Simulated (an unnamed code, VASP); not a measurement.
# AlRu: VASP beside the unnamed code

Wanted: the spread between two codes on one cell, functional and k mesh. The cell is taken from a series of runs on this material, whose earlier steps may have relaxed, scaled, displaced or heated it; both programs get it as it stands.

Method: plane waves, with VASP 6.6.1 beside it; PBEsol, in the unnamed code.

### 1. The starting structure

The structure is orthorhombic, space group Cmmm (No. 65). The conventional cell has a = 4.125 Å, b = 4.219 Å, c = 3.003 Å, α = 90.00°, β = 90.00°, γ = 90.00°. Nearest to Al lie 8 Ru at 2.55 to 2.59 Å. Nearest to Ru lie 8 Al at 2.55 to 2.59 Å. Farther neighbours are not listed.

As a file:

```xyz
2
Lattice="2.9499 -0.0334 0.0000 -0.0334 2.9499 0.0000 0.0000 0.0000 3.0028" Properties=species:S:1:pos:R:3 pbc="T T T"
Al    0.0000    0.0000    0.0000
Ru    1.4582    1.4582    1.5014
```

### 2. VASP: zone-centre phonons, PBEsol

Second derivatives magnify differences that forces hide, and they need a tight electronic threshold.

Lines of VASP's logs that name or quote its potential files are left out.

Contents of INCAR:

```
SYSTEM = AlRu
PREC = Accurate
ENCUT = 500
EDIFF = 1E-08
NELM = 120
ISMEAR = 1
SIGMA = 0.2
LREAL = .FALSE.
ALGO = Normal
GGA = PS
NBANDS = 14
LASPH = .TRUE.
LORBIT = 11
LWAVE = .FALSE.
LCHARG = .FALSE.
ISIF = 2
IBRION = 8
GGA_COMPAT = .FALSE.
KPAR = 2
```

Contents of POSCAR:

```
AlRu
1.0
    2.9498565421     -0.0333702229      0.0000000000
   -0.0333702229      2.9498565421      0.0000000000
    0.0000000000      0.0000000000      3.0028112254
Al Ru
1 1
Direct
    0.0000000000      0.0000000000      0.0000000000
    0.5000000000      0.5000000000      0.5000000000
```

Contents of KPOINTS:

```
Automatic mesh
0
Gamma
16 16 16
0 0 0
```

PAW data sets: Al and Ru_pv (PBE family, release 64).

Started as:

```
$ mpirun -np 2 vasp_std
```

Numbers of over 12 decimals in the logs are rounded to 6 here.

The log of the run:

```text
[banner, memory and clock lines left out]
running    2 mpi-ranks, on    1 nodes
 distrk:  each k-point on    1 cores,    2 groups
 distr:  one band on    1 cores,    1 groups

 POSCAR found type information on POSCAR AlRu
 POSCAR found :  2 types and       2 ions
|                                                                             |
|               ----> ADVICE to this user running VASP <----                  |
|                                                                             |
|     You enforced a specific xc type in the INCAR file but a different       |
|     [... a line on the potential file left out ...]
|     I HOPE YOU KNOW WHAT YOU ARE DOING!                                     |
|                                                                             |

 LDA part: xc-table for (Slater+PW92), standard interpolation
 POSCAR, INCAR and KPOINTS ok, starting setup
 FFT: planning ... GRIDC
 FFT: planning ... GRID_SOFT
 FFT: planning ... GRID
 WAVECAR not read
 entering main loop
       N       E                     dE             d eps       ncg     rms          rms(c)
DAV:   1     0.111155380086E+03    0.11116E+03   -0.92287E+03 18948   0.110E+03
DAV:   2    -0.144546361010E+02   -0.12561E+03   -0.12000E+03 20322   0.315E+02
DAV:   3    -0.162909030614E+02   -0.18363E+01   -0.18250E+01 22536   0.403E+01
DAV:   4    -0.163058818990E+02   -0.14979E-01   -0.14976E-01 23122   0.368E+00
DAV:   5    -0.163061562711E+02   -0.27437E-03   -0.27436E-03 23474   0.435E-01    0.139E+01
DAV:   6    -0.156031391968E+02    0.70302E+00   -0.30332E+00 19050   0.200E+01    0.245E+00
DAV:   7    -0.155262333941E+02    0.76906E-01   -0.23435E-01 19764   0.573E+00    0.221E+00
DAV:   8    -0.155074038079E+02    0.18830E-01   -0.20868E-02 23664   0.118E+00    0.216E-01
DAV:   9    -0.155071853900E+02    0.21842E-03   -0.71046E-04 22762   0.177E-01    0.144E-01
DAV:  10    -0.155071756975E+02    0.96925E-05   -0.36511E-05 23242   0.693E-02    0.168E-02
DAV:  11    -0.155071737295E+02    0.19680E-05   -0.49152E-06 23844   0.266E-02    0.749E-03
DAV:  12    -0.155071734350E+02    0.29445E-06   -0.11718E-07 23014   0.365E-03    0.122E-03
DAV:  13    -0.155071733473E+02    0.87738E-07   -0.44730E-09 17852   0.718E-04    0.379E-04
DAV:  14    -0.155071733304E+02    0.16945E-07   -0.51279E-10 16662   0.212E-04    0.383E-05
DAV:  15    -0.155071733310E+02   -0.64188E-09   -0.11050E-10 15810   0.966E-05
   1 F= -.15507173E+02 E0= -.15506757E+02  d E =-.124954E-02
 Linear response reoptimize wavefunctions to high precision
DAV:   1    -0.155071733310E+02   -0.17280E-10   -0.30010E-11 17046   0.457E-05
 Linear response DOF=           4
 Linear response progress:
  Degree of freedom:   1/  4
       N       E                     dE             d eps       ncg     rms          rms(c)
RMM:   1    -0.650547966871E-02   -0.65055E-02    0.38576E-03 61378   0.111E+00
RMM:   2    -0.604839804937E-02    0.45708E-03   -0.41838E-04 49511   0.148E-01    0.605E-02
RMM:   3    -0.600315900912E-02    0.45239E-04   -0.15650E-04 48376   0.775E-02    0.291E-02
RMM:   4    -0.607355667104E-02   -0.70398E-04   -0.80694E-05 51857   0.526E-02    0.711E-03
RMM:   5    -0.607933874208E-02   -0.57821E-05   -0.24366E-06 50147   0.147E-02    0.180E-03
RMM:   6    -0.608224697097E-02   -0.29082E-05   -0.18421E-07 56933   0.382E-03    0.814E-04
RMM:   7    -0.608115986923E-02    0.10871E-05   -0.18970E-08 53344   0.109E-03    0.116E-04
RMM:   8    -0.608143529885E-02   -0.27543E-06   -0.27202E-09 56624   0.306E-04    0.727E-05
RMM:   9    -0.608152638911E-02   -0.91090E-07   -0.55492E-10 59391   0.974E-05    0.325E-05
RMM:  10    -0.608153284289E-02   -0.64538E-08    0.79880E-10 60878   0.314E-05    0.271E-06
 first order change of Fermi-energy  -0.17830E-03
 force on displaced ion       1 direction 1 :  -8.387  -0.804   0.000
 Linear response progress:
  Degree of freedom:   2/  4
       N       E                     dE             d eps       ncg     rms          rms(c)
RMM:   1    -0.689367674629E-02   -0.68937E-02    0.51863E-03 34206   0.116E+00
RMM:   2    -0.638436867461E-02    0.50931E-03   -0.46685E-04 27875   0.156E-01    0.636E-02
RMM:   3    -0.632432050577E-02    0.60048E-04   -0.19564E-04 27133   0.841E-02    0.299E-02
RMM:   4    -0.639682380995E-02   -0.72503E-04   -0.92903E-05 28997   0.553E-02    0.746E-03
RMM:   5    -0.640225185843E-02   -0.54280E-05   -0.29902E-06 28024   0.157E-02    0.197E-03
RMM:   6    -0.640584838044E-02   -0.35965E-05   -0.27009E-07 31648   0.421E-03    0.859E-04
RMM:   7    -0.640450932558E-02    0.13391E-05   -0.34714E-08 29636   0.120E-03    0.123E-04
RMM:   8    -0.640478394061E-02   -0.27462E-06   -0.10092E-08 31392   0.329E-04    0.830E-05
RMM:   9    -0.640487983250E-02   -0.95892E-07   -0.86534E-09 33487   0.999E-05    0.315E-05
RMM:  10    -0.640488636600E-02   -0.65335E-08   -0.74621E-09 32337   0.339E-05    0.279E-06
 first order change of Fermi-energy  -0.18124E-03
 force on displaced ion       1 direction 3 :   0.000   0.000  -8.626
 Linear response progress:
  Degree of freedom:   3/  4
       N       E                     dE             d eps       ncg     rms          rms(c)
RMM:   1    -0.540838520716E+00   -0.54084E+00    0.37037E+00 33969   0.643E+01
RMM:   2    -0.649384699020E+00   -0.10855E+00   -0.11768E-01 48511   0.306E+00    0.161E-01
RMM:   3    -0.649402588748E+00   -0.17890E-04   -0.21193E-03 57554   0.361E-01    0.907E-02
RMM:   4    -0.648739907599E+00    0.66268E-03   -0.23542E-04 58342   0.147E-01    0.224E-02
RMM:   5    -0.648656251936E+00    0.83656E-04   -0.19319E-05 62009   0.374E-02    0.972E-03
RMM:   6    -0.648597630731E+00    0.58621E-04   -0.21622E-06 64083   0.117E-02    0.126E-03
RMM:   7    -0.648595476594E+00    0.21541E-05   -0.41310E-07 63312   0.292E-03    0.416E-04
RMM:   8    -0.648596136088E+00   -0.65949E-06   -0.32657E-07 64591   0.127E-03    0.130E-04
RMM:   9    -0.648596911328E+00   -0.77524E-06   -0.23407E-07 70485   0.514E-04    0.736E-05
RMM:  10    -0.648598255905E+00   -0.13446E-05   -0.11685E-07 66508   0.300E-04    0.184E-05
RMM:  11    -0.648598090405E+00    0.16550E-06   -0.77170E-08 67848   0.199E-04    0.614E-06
RMM:  12    -0.648598064747E+00    0.25658E-07   -0.43854E-08 68040   0.140E-04    0.116E-06
RMM:  13    -0.648598043887E+00    0.20861E-07   -0.35947E-08 73358   0.108E-04    0.803E-07
RMM:  14    -0.648598061859E+00   -0.17972E-07   -0.19318E-08 67726   0.941E-05    0.358E-07
RMM:  15    -0.648598067587E+00   -0.57282E-08   -0.19020E-08 66988   0.860E-05    0.153E-07
 first order change of Fermi-energy   0.89130E-03
 force on displaced ion       2 direction 1 :  -8.385  -0.805   0.000
 Linear response progress:
  Degree of freedom:   4/  4
       N       E                     dE             d eps       ncg     rms          rms(c)
RMM:   1    -0.545149253117E+00   -0.54515E+00    0.37472E+00 19309   0.642E+01
RMM:   2    -0.653128773360E+00   -0.10798E+00   -0.11723E-01 27370   0.303E+00    0.165E-01
RMM:   3    -0.653193303082E+00   -0.64530E-04   -0.20393E-03 32218   0.354E-01    0.931E-02
RMM:   4    -0.652597594057E+00    0.59571E-03   -0.23276E-04 32228   0.146E-01    0.223E-02
RMM:   5    -0.652507376916E+00    0.90217E-04   -0.19124E-05 34424   0.373E-02    0.103E-02
RMM:   6    -0.652438980946E+00    0.68396E-04   -0.19271E-06 35181   0.116E-02    0.116E-03
RMM:   7    -0.652437143001E+00    0.18379E-05   -0.36931E-07 35550   0.267E-03    0.368E-04
RMM:   8    -0.652438019286E+00   -0.87628E-06   -0.35891E-07 35895   0.106E-03    0.171E-04
RMM:   9    -0.652439106634E+00   -0.10873E-05   -0.36138E-07 37337   0.537E-04    0.685E-05
RMM:  10    -0.652440388522E+00   -0.12819E-05   -0.21813E-07 37794   0.313E-04    0.147E-05
RMM:  11    -0.652440332057E+00    0.56465E-07   -0.14218E-07 38708   0.192E-04    0.447E-06
RMM:  12    -0.652440276000E+00    0.56057E-07   -0.96637E-08 38038   0.142E-04    0.167E-06
RMM:  13    -0.652440250039E+00    0.25961E-07   -0.63064E-08 39223   0.114E-04    0.106E-06
RMM:  14    -0.652440264844E+00   -0.14805E-07   -0.52305E-08 37639   0.991E-05    0.558E-07
RMM:  15    -0.652440272454E+00   -0.76106E-08   -0.44798E-08 37006   0.906E-05    0.189E-07
 first order change of Fermi-energy   0.21099E-02
 force on displaced ion       2 direction 3 :  -0.000   0.000  -8.631
 Linear response finished
```

From OUTCAR (step 2):

```text
ion  position               nearest neighbor table
   1  0.000  0.000  0.000-   2 2.55   2 2.55   2 2.55   2 2.55   2 2.59   2 2.59   2 2.59   2 2.59

  LATTYP: Found a base centered orthorhombic cell.
 ALAT       =     4.1245345071
 B/A-ratio  =     1.0228838535
 C/A-ratio  =     0.7280363930

 Subroutine GETGRP returns: Found  8 space group operations
 (whereof  8 operations were pure point group operations)

The static configuration has the point symmetry D_2h.

 Found    657 irreducible k-points:

   k-points           NKPTS =    657   k-points in BZ     NKDIM =    657   number of bands    NBANDS=     14

   dimension x,y,z NGX =    24 NGY =   24 NGZ =   24
   dimension x,y,z NGXF=    48 NGYF=   48 NGZF=   48

   ENCUT  =  500.0 eV  36.75 Ry    6.06 a.u.   5.38  5.38  5.47*2*pi/ulx,y,z

   NELECT =      17.0000    total number of electrons

 k-points in reciprocal lattice and weights: Automatic mesh
   0.00000000  0.00000000  0.00000000       0.000
   0.06250000 -0.00000000  0.00000000       0.001
   0.12500000 -0.00000000  0.00000000       0.001
   0.18750000  0.00000000  0.00000000       0.001
   0.25000000 -0.00000000  0.00000000       0.001
   0.31250000  0.00000000  0.00000000       0.001
   0.37500000  0.00000000  0.00000000       0.001
   0.43750000 -0.00000000  0.00000000       0.001
   0.50000000 -0.00000000  0.00000000       0.000
[...]
-0.43750000  0.43750000  0.50000000       0.000
   0.50000000  0.50000000  0.50000000       0.000

 average (electrostatic) potential at core
       1 -67.8932       2 -67.6796

  Total        0.5303691      0.5303691      0.0185504      0.5110628      0.0000000      0.0000000
  in kB       32.5247933     32.5247933      1.1376010     31.3408406      0.0000000      0.0000000
  external PRESSURE =      22.0623959 kB  Pullay stress =       0.0000000 kB

  energy-cutoff  :      500.00
  volume of cell :       26.13
      direct lattice vectors                 reciprocal lattice vectors
     2.949856542 -0.033370223  0.000000000     0.339042924  0.003835420  0.000000000
    -0.033370223  2.949856542  0.000000000     0.003835420  0.339042924  0.000000000
     0.000000000  0.000000000  3.002811225     0.000000000  0.000000000  0.333021267

 POSITION                                       TOTAL-FORCE (eV/Angst)
 -----------------------------------------------------------------------------------
      0.00000      0.00000      0.00000         0.000000      0.000000      0.000000
      1.45824      1.45824      1.50141        -0.000000      0.000000      0.000000
 -----------------------------------------------------------------------------------
    total drift:                                0.000000     -0.000000     -0.000000

 Eigenvectors and eigenvalues of the dynamical matrix
 ----------------------------------------------------

   1 f  =   10.270056 THz    64.528665 2PiTHz  342.572193 cm-1    42.473520 meV
             X         Y         Z           dx          dy          dz
      0.000000  0.000000  0.000000    -0.628211   -0.628211    0.000000
      1.458243  1.458243  1.501406     0.324578    0.324578   -0.000000

   2 f  =    9.949994 THz    62.517653 2PiTHz  331.896059 cm-1    41.149848 meV
             X         Y         Z           dx          dy          dz
      0.000000  0.000000  0.000000     0.000000    0.000000    0.888366
      1.458243  1.458243  1.501406    -0.000000   -0.000000   -0.459137

   3 f  =    9.328457 THz    58.612423 2PiTHz  311.163828 cm-1    38.579380 meV
             X         Y         Z           dx          dy          dz
      0.000000  0.000000  0.000000    -0.628236    0.628236   -0.000000
      1.458243  1.458243  1.501406     0.324530   -0.324530    0.000000

   4 f/i=    0.000040 THz     0.000253 2PiTHz    0.001343 cm-1     0.000166 meV
             X         Y         Z           dx          dy          dz
      0.000000  0.000000  0.000000     0.324578    0.324578   -0.000000
      1.458243  1.458243  1.501406     0.628211    0.628211   -0.000000

   5 f/i=    0.000754 THz     0.004735 2PiTHz    0.025136 cm-1     0.003116 meV
             X         Y         Z           dx          dy          dz
      0.000000  0.000000  0.000000    -0.324530    0.324530   -0.000000
      1.458243  1.458243  1.501406    -0.628236    0.628236   -0.000000

   6 f/i=    0.001239 THz     0.007783 2PiTHz    0.041317 cm-1     0.005123 meV
             X         Y         Z           dx          dy          dz
      0.000000  0.000000  0.000000    -0.000000    0.000000    0.459137
      1.458243  1.458243  1.501406    -0.000000    0.000000    0.888366

 ELASTIC MODULI CONTR FROM IONIC RELAXATION (kBar)
 Direction    XX          YY          ZZ          XY          YZ          ZX
 --------------------------------------------------------------------------------
 XX           0.0000      0.0000      0.0000      0.0000      0.0000      0.0000
 YY           0.0000      0.0000      0.0000      0.0000      0.0000      0.0000
 ZZ           0.0000      0.0000      0.0000      0.0000      0.0000      0.0000
 XY           0.0000      0.0000      0.0000      0.0000      0.0000      0.0000
 YZ           0.0000      0.0000      0.0000      0.0000      0.0000      0.0000
 ZX           0.0000      0.0000      0.0000      0.0000      0.0000      0.0000
 --------------------------------------------------------------------------------
```

(Continued in part 2 of 2.)

[Lines on the potential files, build, host, timing and source positions are cut from VASP's logs without a mark.]

[Logs are printed without paths, hosts, clocks, repeated set-up lines and the standing remarks that a program may print on its own settings, such as how far it seeks lower states.]

[Hosts, paths, dates, database ids (printed as entryN), source tags and the programs' standing remarks are cut or masked in the printed files.]

[VASP runs that did not converge can be left out without a line of their own.]
